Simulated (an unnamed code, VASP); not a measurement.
**CO2 in two plane-wave programs**

Aim: how closely do two programs agree when they are given the same cell, functional and k mesh? The cell is taken from a series of runs on this material, whose earlier steps may have relaxed or scaled it; both programs get it as it stands.

Method: plane waves, with VASP 6.6.1 beside it; G0W0 gap at LDA, in the unnamed code.

## Step 1: Set-up

Symmetry: Cmce, No. 64, orthorhombic system. Conventional cell: a = 5.272 Å, b = 4.775 Å, c = 6.587 Å, α = 90.00°, β = 90.00°, γ = 90.00°. Nearest to C lie 2 O at 1.16 Å. O has 1 C at 1.16 Å nearest. Farther neighbours and most contacts between anions are not listed.

## Step 2: unnamed code: G0W0 gap, LDA

The unnamed code runs on its default PAW (the set named soft_2) files.

Quasiparticle shifts depend on high empty states and on the cores, so they are the hardest test of two PAW sets.

input.yaml

```yaml
crystal:
  lattice:
    - [5.27182246, -4.77475624, 0.0]
    - [5.27182246, 4.77475624, 0.0]
    - [0.0, 0.0, 6.58717491]
  atoms:
    - { symbol: C, position: [0.0, 0.0, 0.0] }
    - { symbol: C, position: [0.25, 0.25, 0.5] }
    - { symbol: O, position: [0.4026318962, 0.0973681038, 0.8944082801] }
    - { symbol: O, position: [0.0973681038, 0.4026318962, 0.1055917199] }
    - { symbol: O, position: [0.3473681038, 0.1526318962, 0.3944082801] }
    - { symbol: O, position: [0.1526318962, 0.3473681038, 0.6055917199] }
    - { symbol: C, position: [0.0, 0.5, 0.0] }
    - { symbol: C, position: [0.25, 0.75, 0.5] }
    - { symbol: O, position: [0.4026318962, 0.5973681038, 0.8944082801] }
    - { symbol: O, position: [0.0973681038, 0.9026318962, 0.1055917199] }
    - { symbol: O, position: [0.3473681038, 0.6526318962, 0.3944082801] }
    - { symbol: O, position: [0.1526318962, 0.8473681038, 0.6055917199] }
    - { symbol: C, position: [0.5, 0.0, 0.0] }
    - { symbol: C, position: [0.75, 0.25, 0.5] }
    - { symbol: O, position: [0.9026318962, 0.0973681038, 0.8944082801] }
    - { symbol: O, position: [0.5973681038, 0.4026318962, 0.1055917199] }
    - { symbol: O, position: [0.8473681038, 0.1526318962, 0.3944082801] }
    - { symbol: O, position: [0.6526318962, 0.3473681038, 0.6055917199] }
    - { symbol: C, position: [0.5, 0.5, 0.0] }
    - { symbol: C, position: [0.75, 0.75, 0.5] }
    - { symbol: O, position: [0.9026318962, 0.5973681038, 0.8944082801] }
    - { symbol: O, position: [0.5973681038, 0.9026318962, 0.1055917199] }
    - { symbol: O, position: [0.8473681038, 0.6526318962, 0.3944082801] }
    - { symbol: O, position: [0.6526318962, 0.8473681038, 0.6055917199] }
kpoints:
  mp_grid: { grid: [2, 2, 2] }
hamiltonian:
  xc: lda
scf:
  occupations: { method: fixed }
gw:
  n_empty_bands: 348
  ecut_chi: 60.0
  qp_bands: [v1, c1]
  qp_kpoints: band_edges
  screening: { model: contour_deformation }
```

Run with:

```sh
dft run input.yaml --threads 16 --pin off --max-ram 36864MiB --backend cpu --events-out ev --progress --plain --runs-dir out
```

Numbers of over 12 decimals in the logs are rounded to 6 here.

The program printed:

```text
Engine: dft, aarch64-unknown-linux-gnu
Pseudopotentials: kind: paw
Pseudopotential: C, paw, valence charge 4, recommended cutoff 420 eV (normal), C.paw
Pseudopotential: O, paw, valence charge 6, recommended cutoff 420 eV (normal), O.paw
Functional definition: SPW92
  exchange = slater_x
  correlation = pw_c
Crystal: 24 atoms, lattice volume = 331.620 Å³
Basis set: ecut = 420 eV, 6461 PW (Γ)
Bands: 88, of which v1, the nominal top of the filled ones, is band 64 counted from 1 (63 counted from 0)
Symmetry: 32 space group operations
Space group: Cmce (ITA 64), of the structure as read, at distance tolerance 6.9e-5 Å
k-points: 6 of 8
Non-local potential: C, projectors of the file, l = 0: 2, l = 1: 2, l = 2: 1
Non-local potential: O, projectors of the file, l = 0: 2, l = 1: 2, l = 2: 1
PAW form: soft (Blöchl's): semilocal exchange-correlation on the pseudo side does not see the compensation charge
PAW frozen core: C, regenerated for the run's functional, and the local potential with it (the file was generated under x = pbe(κ = 0.804, μ = 0.219515), c = pbe(β = 0.066725))
PAW frozen core: O, regenerated for the run's functional, and the local potential with it (the file was generated under x = pbe(κ = 0.804, μ = 0.219515), c = pbe(β = 0.066725))
PAW one-centre angular grid: C, 110 points (default); XC on 64 Gauss nodes
PAW one-centre angular grid: O, 110 points (default); XC on 64 Gauss nodes
Initial density: superposition of atomic densities (neutral atoms: chi_scale 0, normalization atom), corrected by the library's trained network
Initial wavefunctions: pseudopotential atomic-orbital guess
Functional: x = slater, c = lda
SCF iter   1: F=—  HF=-10816.016467 eV  |F-HF|=—  |Δ(HF+E_count)|=         —  Δρ=1.13e-2  dr2=3.53e-1  ethr=1.77e-3  ⟨swp⟩=5.0  Hψ=2016  notcnv=0  defer=99
preconditioner: auto → Resta (q_TF=auto, 2.328 Å⁻¹)  ε∞=3.1  [insulator: Δε(μ)=6.232 eV  Ē_g=15.846 eV  n_scr=80 (ndim 8)  ℏωp=23.1 eV  f_vac=0.143  ε∞_Penn≈3.1]
SCF iter   2: F=—  HF=-10815.928850 eV  |F-HF|=—  |Δ(HF+E_count)|=   8.76e-2  Δρ=3.96e-3  dr2=4.14e-2  ethr=2.75e-4  ⟨swp⟩=2.0  Hψ=910  notcnv=0  defer=120
SCF iter   3: F=—  HF=-10815.920648 eV  |F-HF|=—  |Δ(HF+E_count)|=   8.20e-3  Δρ=1.98e-3  dr2=1.14e-2  ethr=3.24e-5  ⟨swp⟩=2.0  Hψ=772  notcnv=0  defer=128
SCF iter   4: F=—  HF=-10815.918509 eV  |F-HF|=—  |Δ(HF+E_count)|=   2.14e-3  Δρ=3.08e-4  dr2=2.10e-4  ethr=8.92e-6  ⟨swp⟩=2.5  Hψ=759  notcnv=0  defer=128
SCF iter   5: F=—  HF=-10815.918628 eV  |F-HF|=—  |Δ(HF+E_count)|=   1.20e-4  Δρ=6.24e-5  dr2=8.52e-6  ethr=1.64e-7  ⟨swp⟩=2.3  Hψ=750  notcnv=0  defer=93
SCF iter   6: F=—  HF=-10815.918641 eV  |F-HF|=—  |Δ(HF+E_count)|=   1.31e-5  Δρ=7.34e-6  dr2=1.01e-7  ethr=6.66e-9  ⟨swp⟩=2.2  Hψ=735  notcnv=0  defer=91
SCF iter   7: F=-10815.918641 eV  HF=-10815.918641 eV  |F-HF|=2.28e-9  |Δ(HF+E_count)|=   1.21e-7  Δρ=9.97e-7  dr2=2.80e-9  ethr=7.81e-11  ⟨swp⟩=10.2  Hψ=2065  notcnv=0
SCF 1 converged in 7 iterations: F = -10815.918641 eV  dr2 = 2.80e-9
  greatest PAW one-centre occupation: 0.879 electrons in one spin orbital (limit 2), on the O atom at site 21 (counted from 0), in its partial waves of l = 0
NSCF: frozen V_eff on 6 k-points
G₀W₀ screening: q 1/6
[... further progress lines ...]
NSCF: frozen V_eff on 1 k-points
NSCF: frozen V_eff on 1 k-points
SCF converged after 7 iterations
Free energy (F): -10815.918641 eV
Harris-Foulkes:  -10815.918641 eV  (|F-HF|=2.28e-9)
Internal energy: -10815.918641 eV  (E = F + TS)
E sigma→0 (E₀):  -10815.918641 eV
Fermi energy:    -1.760226 eV
--- Per-component energies (eV) ---
  E_band       = -1166.602015
  E_kinetic    = 3466.690988
  E_local      = -9275.361266  (includes V_loc(G=0)·N_el)
  E_nonlocal   = 1043.496500
  E_hartree    = 3082.293505
  E_xc         = -1497.976294
  E_vxc        = -1908.875534  (∫ρ·V_xc dr)
  E_paw        = -3094.973292  (= ΣΔE_a)
  E_vpaw       = -657.180696  (= ΣTr[D̂ρ^β])
  E_aug_tail   = 0.040272  (compensation charges beyond the density's cutoff)
  E_ewald      = -4542.182458
  E_core_change = 2.053404  (= ΣΔE_core)
  E_smearing   = -0.000000  (= −TS)
  E_closure    = -0.000000  (closes the sum)
  Σ components = -10815.918641   (vs F -10815.918641, Δ=0.00e0)
--- Band table (eV; the first three rows and the last of 6) ---
  k-point 0: bands = [... 60 lower, -2.0520, -2.0520, -2.0520, -1.7602, 4.6146, 5.2970, 5.7696, 5.7696, ... 20 higher]
  k-point 1: bands = [... 60 lower, -2.0128, -2.0128, -2.0128, -2.0128, 5.6294, 5.6294, 5.6981, 5.6981, ... 20 higher]
  k-point 2: bands = [... 60 lower, -2.0598, -2.0598, -1.9861, -1.9861, 5.5672, 5.5672, 5.5933, 5.5933, ... 20 higher]
  k-point 5: bands = [... 60 lower, -2.1641, -2.1641, -2.1641, -2.1641, 6.1939, 6.1939, 6.1939, 6.1939, ... 20 higher]
--- G₀W₀: contour deformation, 5 samples at zero and on the imaginary axis and 1 off it, 8 q-points, 348 empty bands' worth ---
  eigenvalues of the whole cell's RPA ε∞ on this k-mesh (on a slab, of 1 + 4πα/V) = 1.7283, 2.0149, 2.2111; static W/v taken at q = 0 is 0.507047
  bands read: the sum over 412 bands ends inside a degenerate multiplet in 2 slots, whose members it reads at an even weight; the widest, k=0: bands 410 to 413 (counted from 1) at 3/4 each
  gw.qp_kpoints: band_edges: 6 of 6 stored k-points solved, in 1 pass; an edge of the gap read off the rows below is read off those points alone
    ik  band        ε_KS         Σx   Σc(E_QP)       V_xc       Z   E_QP_lin       E_QP  E_QP is
     0    64     -1.7602   -26.3096     3.4968   -21.1845  0.8237    -3.4077    -3.3886  root
     0    65      4.6146    -6.4086    -3.2249   -11.6045  0.8822     6.6063     6.5856  root
     1    64     -2.0128   -25.9721     3.5166   -20.7593  0.8235    -3.7304    -3.7090  root
     1    65      5.6294   -10.4396    -2.9009   -16.7731  0.8520     9.1361     9.0621  root
     2    64     -1.9861   -26.0110     3.5125   -20.8181  0.8235    -3.6874    -3.6665  root
     2    65      5.5672    -6.8950    -3.2750   -12.4474  0.8760     7.8746     7.8446  root
     3    64     -2.0780   -25.8688     3.5187   -20.6466  0.8234    -3.8033    -3.7815  root
     3    65      5.8693   -10.4696    -2.9975   -16.9468  0.8508     9.4286     9.3490  root
     4    64     -2.0451   -26.0379     3.5350   -20.8013  0.8232    -3.7684    -3.7467  root
     4    65      5.9662    -7.1262    -3.3971   -13.2065  0.8705     8.6939     8.6494  root
     5    64     -2.1641   -25.8207     3.5372   -20.5482  0.8232    -3.9223    -3.8993  root
     5    65      6.1939    -9.7211    -3.2078   -16.3781  0.8529     9.7252     9.6432  root
```

The job ended after 21 s (16 threads of Arm Neoverse V2, shared host; peak memory 3.5 GiB).

[end of part 1 of 2]

[Lines on the potential files, build, host, timing and source positions are cut from VASP's logs without a mark.]

[Logs are printed without paths, hosts, clocks, repeated set-up lines and the standing remarks that a program may print on its own settings, such as how far it seeks lower states.]

[Hosts, paths, dates, database ids (printed as entryN), source tags and the programs' standing remarks are cut or masked in the printed files.]
